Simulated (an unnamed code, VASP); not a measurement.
# TlCl: VASP beside the unnamed code, part 2 of 2

Aim: how closely do two programs agree when they are given the same cell, functional and k mesh?  The cell comes out of the VASP series on this material, whose earlier steps may have relaxed, scaled or displaced it; both programs get it as it stands.

VASP 6.6.1 and the unnamed code.

So far. Step 3 (unnamed code: single point, LDA): The run ends at a pressure of -3.16 GPa. Step 6 (unnamed code: single point, LDA, spin-orbit coupling): The run ends at a pressure of -3.35 GPa.

## (7) VASP: single point, LDA, spin-orbit coupling

Level of this step: LDA, spin-orbit coupling; plane waves and PAW (Tl_d, Cl) (VASP).

The same cell, functional (in two slightly different forms), mesh and smearing now go to VASP, with its own data sets and cutoff.

File INCAR:

```
SYSTEM = TlCl
PREC = Accurate
ENCUT = 400
EDIFF = 1E-08
NELM = 100
ISMEAR = 0
SIGMA = 0.02
LREAL = .FALSE.
ALGO = Normal
GGA = CA
LNONCOLLINEAR = .TRUE.
MAGMOM = 0 0 0 0 0 0
NBANDS = 32
GGA_COMPAT = .FALSE.
LASPH = .TRUE.
LSORBIT = .TRUE.
LORBIT = 11
LWAVE = .FALSE.
LCHARG = .FALSE.
KPAR = 4
```

File POSCAR:

```
TlCl
1.0
    3.8340000000      0.0000000000      0.0000000000
    0.0000000000      3.8340000000      0.0000000000
    0.0000000000      0.0000000000      3.8340000000
Tl Cl
1 1
Direct
    0.0000000000      0.0000000000      0.0000000000
    0.5000000000      0.5000000000      0.5000000000
```

File KPOINTS:

```
Automatic mesh
0
Gamma
8 8 8
0 0 0
```

File KPOINTS_OPT:

```
points round the band edges
26
Reciprocal
  0.5000000000   0.0000000000   0.0000000000 1
  0.5000000000   0.5000000000   0.5000000000 1
  0.4951183996   0.0000000000   0.0000000000 1
  0.5048816004   0.0000000000   0.0000000000 1
  0.5000000000  -0.0048816004   0.0000000000 1
  0.5000000000   0.0048816004   0.0000000000 1
  0.5000000000   0.0000000000  -0.0048816004 1
  0.5000000000   0.0000000000   0.0048816004 1
  0.4816939984   0.0000000000   0.0000000000 1
  0.5183060016   0.0000000000   0.0000000000 1
  0.5000000000  -0.0183060016   0.0000000000 1
  0.5000000000   0.0183060016   0.0000000000 1
  0.5000000000   0.0000000000  -0.0183060016 1
  0.5000000000   0.0000000000   0.0183060016 1
  0.4951183996   0.5000000000   0.5000000000 1
  0.5048816004   0.5000000000   0.5000000000 1
  0.5000000000   0.4951183996   0.5000000000 1
  0.5000000000   0.5048816004   0.5000000000 1
  0.5000000000   0.5000000000   0.4951183996 1
  0.5000000000   0.5000000000   0.5048816004 1
  0.4816939984   0.5000000000   0.5000000000 1
  0.5183060016   0.5000000000   0.5000000000 1
  0.5000000000   0.4816939984   0.5000000000 1
  0.5000000000   0.5183060016   0.5000000000 1
  0.5000000000   0.5000000000   0.4816939984 1
  0.5000000000   0.5000000000   0.5183060016 1
```

Potentials, in the order of the species: Tl_d and Cl (LDA family, release 64).

Launch:

```bash
$ mpirun -np 4 vasp_ncl
```

Numbers of over 12 decimals in the logs are rounded to 6 here.

The program printed:

```text
[... set-up lines as in an earlier step ...]
 entering main loop
       N       E                     dE             d eps       ncg     rms          rms(c)
DAV:   1     0.990519178342E+02    0.99052E+02   -0.85335E+03  2304   0.905E+02
DAV:   2    -0.238103763606E+01   -0.10143E+03   -0.97284E+02  2648   0.231E+02
DAV:   3    -0.744141362553E+01   -0.50604E+01   -0.50352E+01  2696   0.454E+01
DAV:   4    -0.748591209453E+01   -0.44498E-01   -0.44492E-01  2544   0.504E+00
[...]
DAV:  13    -0.713004197130E+01   -0.22326E-06   -0.22313E-06  2488   0.721E-03    0.799E-03
DAV:  14    -0.713004195004E+01    0.21258E-07   -0.13899E-07  2600   0.291E-03    0.794E-04
DAV:  15    -0.713004194929E+01    0.75374E-09   -0.41566E-09  1648   0.493E-04
   1 F= -.71300419E+01 E0= -.71300419E+01  d E =-.842518E-17  mag=     0.0000    -0.0000     0.0000
 Start KPOINTS_OPT (optional k-point list driver)
k-point batch [1-26\26]
       N       E                     dE             ncg
DAV:   1     0.399680747156E+03   -0.14066E+05     1688
DAV:   2    -0.218622632749E+04   -0.25859E+04     1944
DAV:   3    -0.230604105960E+04   -0.11981E+03     2048
DAV:   4    -0.230710782838E+04   -0.10668E+01     1872
DAV:   5    -0.230712263591E+04   -0.14808E-01     1984
DAV:   6    -0.230712294955E+04   -0.31364E-03     1896
DAV:   7    -0.230712295750E+04   -0.79508E-05     1976
DAV:   8    -0.230712295773E+04   -0.22350E-06     1896
DAV:   9    -0.230712295773E+04   -0.54633E-08     1536
```

From OUTCAR (step 7):

```text
  Total       -1.1739516     -1.1739516     -1.1739516      0.0000000     -0.0000000      0.0000000
  in kB      -33.3737063    -33.3737063    -33.3737063      0.0000000     -0.0000000      0.0000000
  external PRESSURE =     -33.3737063 kB  Pullay stress =       0.0000000 kB

  FREE ENERGIE OF THE ION-ELECTRON SYSTEM (eV)
  ---------------------------------------------------
  free  energy   TOTEN  =        -7.1300419493 eV

  energy  without entropy=       -7.1300419493  energy(sigma->0) =       -7.13004195

 magnetization (x)
# of ion       s       p       d       tot
------------------------------------------
    1        0.000  -0.000   0.000   0.000
    2       -0.000   0.000   0.000   0.000
--------------------------------------------------
tot          0.000   0.000   0.000   0.000

 magnetization (y)
# of ion       s       p       d       tot
------------------------------------------
    1        0.000  -0.000   0.000   0.000
    2       -0.000   0.000   0.000   0.000
--------------------------------------------------
tot          0.000   0.000   0.000   0.000

 magnetization (z)
# of ion       s       p       d       tot
------------------------------------------
    1        0.000  -0.000   0.000   0.000
    2       -0.000   0.000   0.000   0.000
--------------------------------------------------
tot          0.000  -0.000   0.000   0.000

[... 2 parts as in an earlier step ...]

[... 2 further parts left out ...]
[key lines of the parts left out:]
E-fermi :   2.5707
```

VASP adds spin-orbit coupling inside the spheres on scalar-relativistic partial waves, which describe the 6p1/2 states imperfectly, so such gaps can be off by a tenth of an eV or more.

## (8) Differences

What differs besides the data sets and the points named for the pairs above, as far as they apply: spin-orbit coupling enters by fully relativistic files in the unnamed code and inside the spheres in VASP. Total energies have different zeros and are not compared.

The two programs side by side:

| quantity | unnamed code | VASP | difference |
| --- | --- | --- | --- |
| pressure (GPa) | -3.35 | -3.34 | -0.01 |
| gap on the k mesh (eV) | 1.404 | 1.492 | -0.088 |

The unnamed code's pressure holds a Pulay correction of 0.02 GPa; VASP's holds none.

## (9) What moves the difference

The difference is large enough to ask for its cause, so further runs change the set-up of one program at a time, as the table lists.

| run | difference in gap on the k mesh (eV) |
| --- | --- |
| as above | -0.088 |
| cores kept as stored, as VASP does, whose cores stay as stored | -0.092 |
| unnamed code's larger PAW set (cutoff 900 eV) | -0.084 |

Wall times of the further runs, in the table's order: the unnamed code 8.5 s and the unnamed code 20 s, on 2 threads of Arm Neoverse V1, shared host.

## (10) VASP: band structure, LDA

The same path points are solved in both programs, so levels can be compared one by one. The cell compared in this pair holds 57.21 Å³, against 56.36 Å³ for the pair before.

File INCAR:

```
SYSTEM = TlCl
PREC = Accurate
ENCUT = 400
EDIFF = 1E-06
NELM = 100
ISMEAR = 0
SIGMA = 0.02
LREAL = .FALSE.
ALGO = Normal
GGA = CA
NBANDS = 22
LORBIT = 11
LWAVE = .FALSE.
LCHARG = .FALSE.
KPAR = 4
ISIF = 2
```

File POSCAR:

```
TlCl
1.0
    3.8531700000      0.0000000000      0.0000000000
    0.0000000000      3.8531700000      0.0000000000
    0.0000000000      0.0000000000      3.8531700000
Tl Cl
1 1
Direct
    0.0000000000      0.0000000000      0.0000000000
    0.5000000000      0.5000000000      0.5000000000
```

KPOINTS is that of step 7.

File KPOINTS_OPT:

```
Line mode
16
Line-mode
Reciprocal
  0.00000000   0.00000000   0.00000000 GAMMA
  0.00000000   0.50000000   0.00000000 X

  0.00000000   0.50000000   0.00000000 X
  0.50000000   0.50000000   0.00000000 M

  0.50000000   0.50000000   0.00000000 M
  0.00000000   0.00000000   0.00000000 GAMMA

  0.00000000   0.00000000   0.00000000 GAMMA
  0.50000000   0.50000000   0.50000000 R

  0.50000000   0.50000000   0.50000000 R
  0.00000000   0.50000000   0.00000000 X

  0.50000000   0.50000000   0.00000000 M
  0.50000000   0.50000000   0.50000000 R
```

Launch:

```bash
$ mpirun -np 4 vasp_std
```

The program printed:

```text
[... set-up lines as in an earlier step ...]
 entering main loop
       N       E                     dE             d eps       ncg     rms          rms(c)
DAV:   1     0.882060344839E+02    0.88206E+02   -0.82093E+03  1588   0.642E+02
DAV:   2    -0.395215126822E+01   -0.92158E+02   -0.88772E+02  1888   0.182E+02
DAV:   3    -0.728149766314E+01   -0.33293E+01   -0.33157E+01  1896   0.296E+01
DAV:   4    -0.730584494004E+01   -0.24347E-01   -0.24345E-01  1712   0.302E+00
[...]
DAV:  10    -0.692635612650E+01    0.10460E-03   -0.48374E-04  1738   0.800E-02    0.194E-02
DAV:  11    -0.692635417222E+01    0.19543E-05   -0.23870E-05  1878   0.199E-02    0.237E-02
DAV:  12    -0.692635410189E+01    0.70336E-07   -0.16172E-06  1600   0.588E-03
   1 F= -.69263541E+01 E0= -.69263541E+01  d E =-.428517E-26
 Start KPOINTS_OPT (optional k-point list driver)
k-point batch [1-35\96]
       N       E                     dE             ncg
DAV:   1    -0.125382377541E+03   -0.13004E+05     1660
DAV:   2    -0.323836994718E+04   -0.31130E+04     1834
DAV:   3    -0.334921138049E+04   -0.11084E+03     1830
DAV:   4    -0.335000470664E+04   -0.79333E+00     1868
DAV:   5    -0.335001484096E+04   -0.10134E-01     1948
DAV:   6    -0.335001502120E+04   -0.18024E-03     1780
DAV:   7    -0.335001502520E+04   -0.40011E-05     1960
DAV:   8    -0.335001502532E+04   -0.12136E-06     1264
[...]
k-point batch [71-96\96]
       N       E                     dE             ncg
DAV:   1     0.638125978359E+04   -0.15533E+05     1232
DAV:   2     0.406896502571E+04   -0.23123E+04     1410
DAV:   3     0.399611436137E+04   -0.72851E+02     1426
DAV:   4     0.399559241397E+04   -0.52195E+00     1318
DAV:   5     0.399558521609E+04   -0.71979E-02     1382
DAV:   6     0.399558507486E+04   -0.14124E-03     1320
DAV:   7     0.399558507158E+04   -0.32822E-05     1340
DAV:   8     0.399558507147E+04   -0.10896E-06      956
```

Hardware: 4 MPI ranks of Intel Xeon 6975P-C (Granite Rapids), shared host.

From OUTCAR (step 10):

```text
  Total       -1.2528954     -1.2528954     -1.2528954      0.0000000      0.0000000      0.0000000
  in kB      -35.0889910    -35.0889910    -35.0889910      0.0000000      0.0000000      0.0000000
  external PRESSURE =     -35.0889910 kB  Pullay stress =       0.0000000 kB

 POSITION                                       TOTAL-FORCE (eV/Angst)
 -----------------------------------------------------------------------------------
      0.00000      0.00000      0.00000         0.000000      0.000000      0.000000
      1.92658      1.92658      1.92658         0.000000      0.000000      0.000000
 -----------------------------------------------------------------------------------
    total drift:                               -0.000000      0.000000      0.000000

  FREE ENERGIE OF THE ION-ELECTRON SYSTEM (eV)
  ---------------------------------------------------
  free  energy   TOTEN  =        -6.9263541019 eV

  energy  without entropy=       -6.9263541019  energy(sigma->0) =       -6.92635410

[... 3 further parts left out ...]
[key lines of the parts left out:]
E-fermi :   2.4495
```

The run ends at a pressure of -3.51 GPa.

## (11) the unnamed code: band structure, LDA

The same cell, functional (in two slightly different forms), mesh and smearing now go to the unnamed code, which takes its cutoff from its data sets.

The cell comes out of the VASP series on this material, whose earlier steps may have relaxed, scaled or displaced it; both programs get it as it stands.

File input.yaml:

```yaml
crystal:
  lattice:
    - [3.85317, 0.0, 0.0]
    - [0.0, 3.85317, 0.0]
    - [0.0, 0.0, 3.85317]
  atoms:
    - { symbol: Tl, position: [0.0, 0.0, 0.0] }
    - { symbol: Cl, position: [0.5, 0.5, 0.5] }
hamiltonian:
  xc: lda
  pseudopotentials: { kind: paw }
kpoints:
  mp_grid: { grid: [8, 8, 8] }
  band_path:
    path:
      - [0.0, 0.0, 0.0]
      - [0.0, 0.1, 0.0]
      - [0.0, 0.2, 0.0]
      - [0.0, 0.3, 0.0]
      - [0.0, 0.43333, 0.0]
      - [0.0, 0.5, 0.0]
      - [0.1, 0.5, 0.0]
      - [0.2, 0.5, 0.0]
      - [0.33333, 0.5, 0.0]
      - [0.43333, 0.5, 0.0]
      - [0.5, 0.5, 0.0]
      - [0.36667, 0.36667, 0.0]
      - [0.26667, 0.26667, 0.0]
      - [0.16667, 0.16667, 0.0]
      - [0.06667, 0.06667, 0.0]
      - [0.03333, 0.03333, 0.03333]
      - [0.13333, 0.13333, 0.13333]
      - [0.23333, 0.23333, 0.23333]
      - [0.33333, 0.33333, 0.33333]
      - [0.46667, 0.46667, 0.46667]
      - [0.46667, 0.5, 0.46667]
      - [0.36667, 0.5, 0.36667]
      - [0.23333, 0.5, 0.23333]
      - [0.13333, 0.5, 0.13333]
      - [0.03333, 0.5, 0.03333]
      - [0.5, 0.5, 0.03333]
      - [0.5, 0.5, 0.16667]
      - [0.5, 0.5, 0.26667]
      - [0.5, 0.5, 0.36667]
      - [0.5, 0.5, 0.5]
    npoints: 1
scf:
  occupations: { method: gaussian, width: 0.02 }
  n_extra_bands: 7
output:
  forces: true
  stress: true
  eigenvalues: true
  write_density: true
  write_potential: true
  elf: true
  volumetric_format: npy
```

Launch:

```bash
$ dft run input.yaml --threads 2 --pin off --max-ram 4608MiB --backend cpu --events-out ev --progress --plain --runs-dir out
```

The program printed:

```text
[...]
Crystal: 2 atoms, lattice volume = 57.208 Å³
Basis set: ecut = 420 eV, 1141 PW (Γ)
Bands: 17, of which v1, the nominal top of the filled ones, is band 10 counted from 1 (9 counted from 0)
Symmetry: 48 space group operations
[...]
k-points: 35 of 512
[...]
k-point 0: bands = [... 6 lower, 0.0068, 3.2284, 3.2284, 3.2284, 12.2713, 12.2713, 12.2713, 12.3034, ... 3 higher]
  k-point 1: bands = [... 6 lower, -0.1195, 3.2885, 3.2885, 3.3361, 10.7203, 12.0922, 12.0922, 12.3986, ... 3 higher]
  k-point 2: bands = [... 6 lower, -0.4138, 3.4390, 3.4390, 3.6763, 8.9262, 11.6577, 11.6577, 12.6696, ... 3 higher]
  k-point 34: bands = [... 6 lower, 2.3745, 2.7368, 2.7368, 2.7368, 7.0578, 7.0578, 7.0578, 17.1888, ... 3 higher]
[key lines of the parts left out:]
SCF converged after 6 iterations
Free energy (F): -12192.371006 eV
Fermi energy:    5.620235 eV
P = ⅓ Tr σ = -3.4476 GPa (-34.476 kbar)
```

The job ended after 1.8 s (2 threads of Arm Neoverse V1, shared host; peak memory 0.31 GiB).

## (12) Differences

Compared:

| quantity | unnamed code | VASP | difference |
| --- | --- | --- | --- |
| pressure (GPa) | -3.45 | -3.51 | +0.06 |
| gap over the path points (eV) | 1.899 | 1.878 | +0.021 |

Levels at points of the path, from each program's valence-band top (eV; 4 filled, then empty):

| k (reciprocal lattice) | unnamed code | VASP |
| --- | --- | --- |
| 0.000 0.000 0.000 | -4.66 -1.44 -1.44 -1.44 7.60 7.60 7.60 | -4.65 -1.47 -1.47 -1.47 7.58 7.58 7.58 |
| 0.000 0.100 0.000 | -4.75 -1.40 -1.40 -1.37 6.40 7.48 7.48 | -4.73 -1.43 -1.43 -1.40 6.39 7.47 7.47 |
| 0.000 0.200 0.000 | -4.96 -1.30 -1.30 -1.16 4.97 7.18 7.18 | -4.95 -1.32 -1.32 -1.18 4.95 7.17 7.17 |
| 0.000 0.300 0.000 | -5.21 -1.16 -1.16 -0.79 3.58 6.80 6.80 | -5.21 -1.19 -1.19 -0.80 3.57 6.79 6.79 |
| 0.000 0.433 0.000 | -5.44 -1.02 -1.02 -0.16 2.16 6.43 6.43 | -5.44 -1.05 -1.05 -0.16 2.14 6.43 6.43 |
| 0.000 0.500 0.000 | -5.48 -1.00 -1.00 0.00 1.90 6.38 6.38 | -5.48 -1.03 -1.03 0.00 1.88 6.37 6.37 |
| 0.100 0.500 0.000 | -5.38 -1.29 -1.00 -0.17 2.22 6.08 6.50 | -5.39 -1.31 -1.02 -0.17 2.20 6.07 6.49 |
| 0.200 0.500 0.000 | -5.11 -1.86 -0.99 -0.67 2.93 5.53 6.83 | -5.11 -1.89 -1.01 -0.67 2.91 5.51 6.83 |
| 0.333 0.500 0.000 | -4.47 -2.57 -1.70 -0.97 3.98 4.97 7.55 | -4.47 -2.59 -1.70 -0.99 3.96 4.95 7.55 |
| 0.433 0.500 0.000 | -3.81 -2.87 -2.56 -0.96 4.59 4.77 8.09 | -3.80 -2.90 -2.57 -0.98 4.57 4.75 8.08 |

Among the levels compared (up to four filled and three empty ones at each point), filled levels agree within 36 meV and empty ones within 22 meV. The unnamed code's pressure holds a Pulay correction of 0.02 GPa; VASP's holds none.

## (13) Results

| Property | Result |
| --- | --- |
| difference in gap on the k mesh (single point, LDA) | 0.021 eV |
| difference in gap on the k mesh (single point, LDA, spin-orbit coupling) | -0.088 eV |
| difference in gap over the path points (band structure, LDA) | 0.021 eV |

The difference in gap on the k mesh is -0.088 eV (single point, LDA, spin-orbit coupling), beyond the 0.08 eV picked in this series as the mark of a large difference. For single point, LDA: no further run halves the difference in gap on the k mesh; only the unnamed code's side was varied. The all-electron run, which needs no data set, lies 0.020 eV from VASP and 9.9e-4 eV from the unnamed code's PAW result, so it sides with the unnamed code. For single point, LDA, spin-orbit coupling: no further run halves the difference in gap on the k mesh; only the unnamed code's side was varied. 3 further runs on this material are not shown. Differences of this kind measure data sets and numerical settings, not the functional's error against experiment.

[Lines on the potential files, build, host, timing and source positions are cut from VASP's logs without a mark.]

[Logs are printed without paths, hosts, clocks, repeated set-up lines and the standing remarks that a program may print on its own settings, such as how far it seeks lower states.]

[Hosts, paths, dates, database ids (printed as entryN), source tags and the programs' standing remarks are cut or masked in the printed files.]
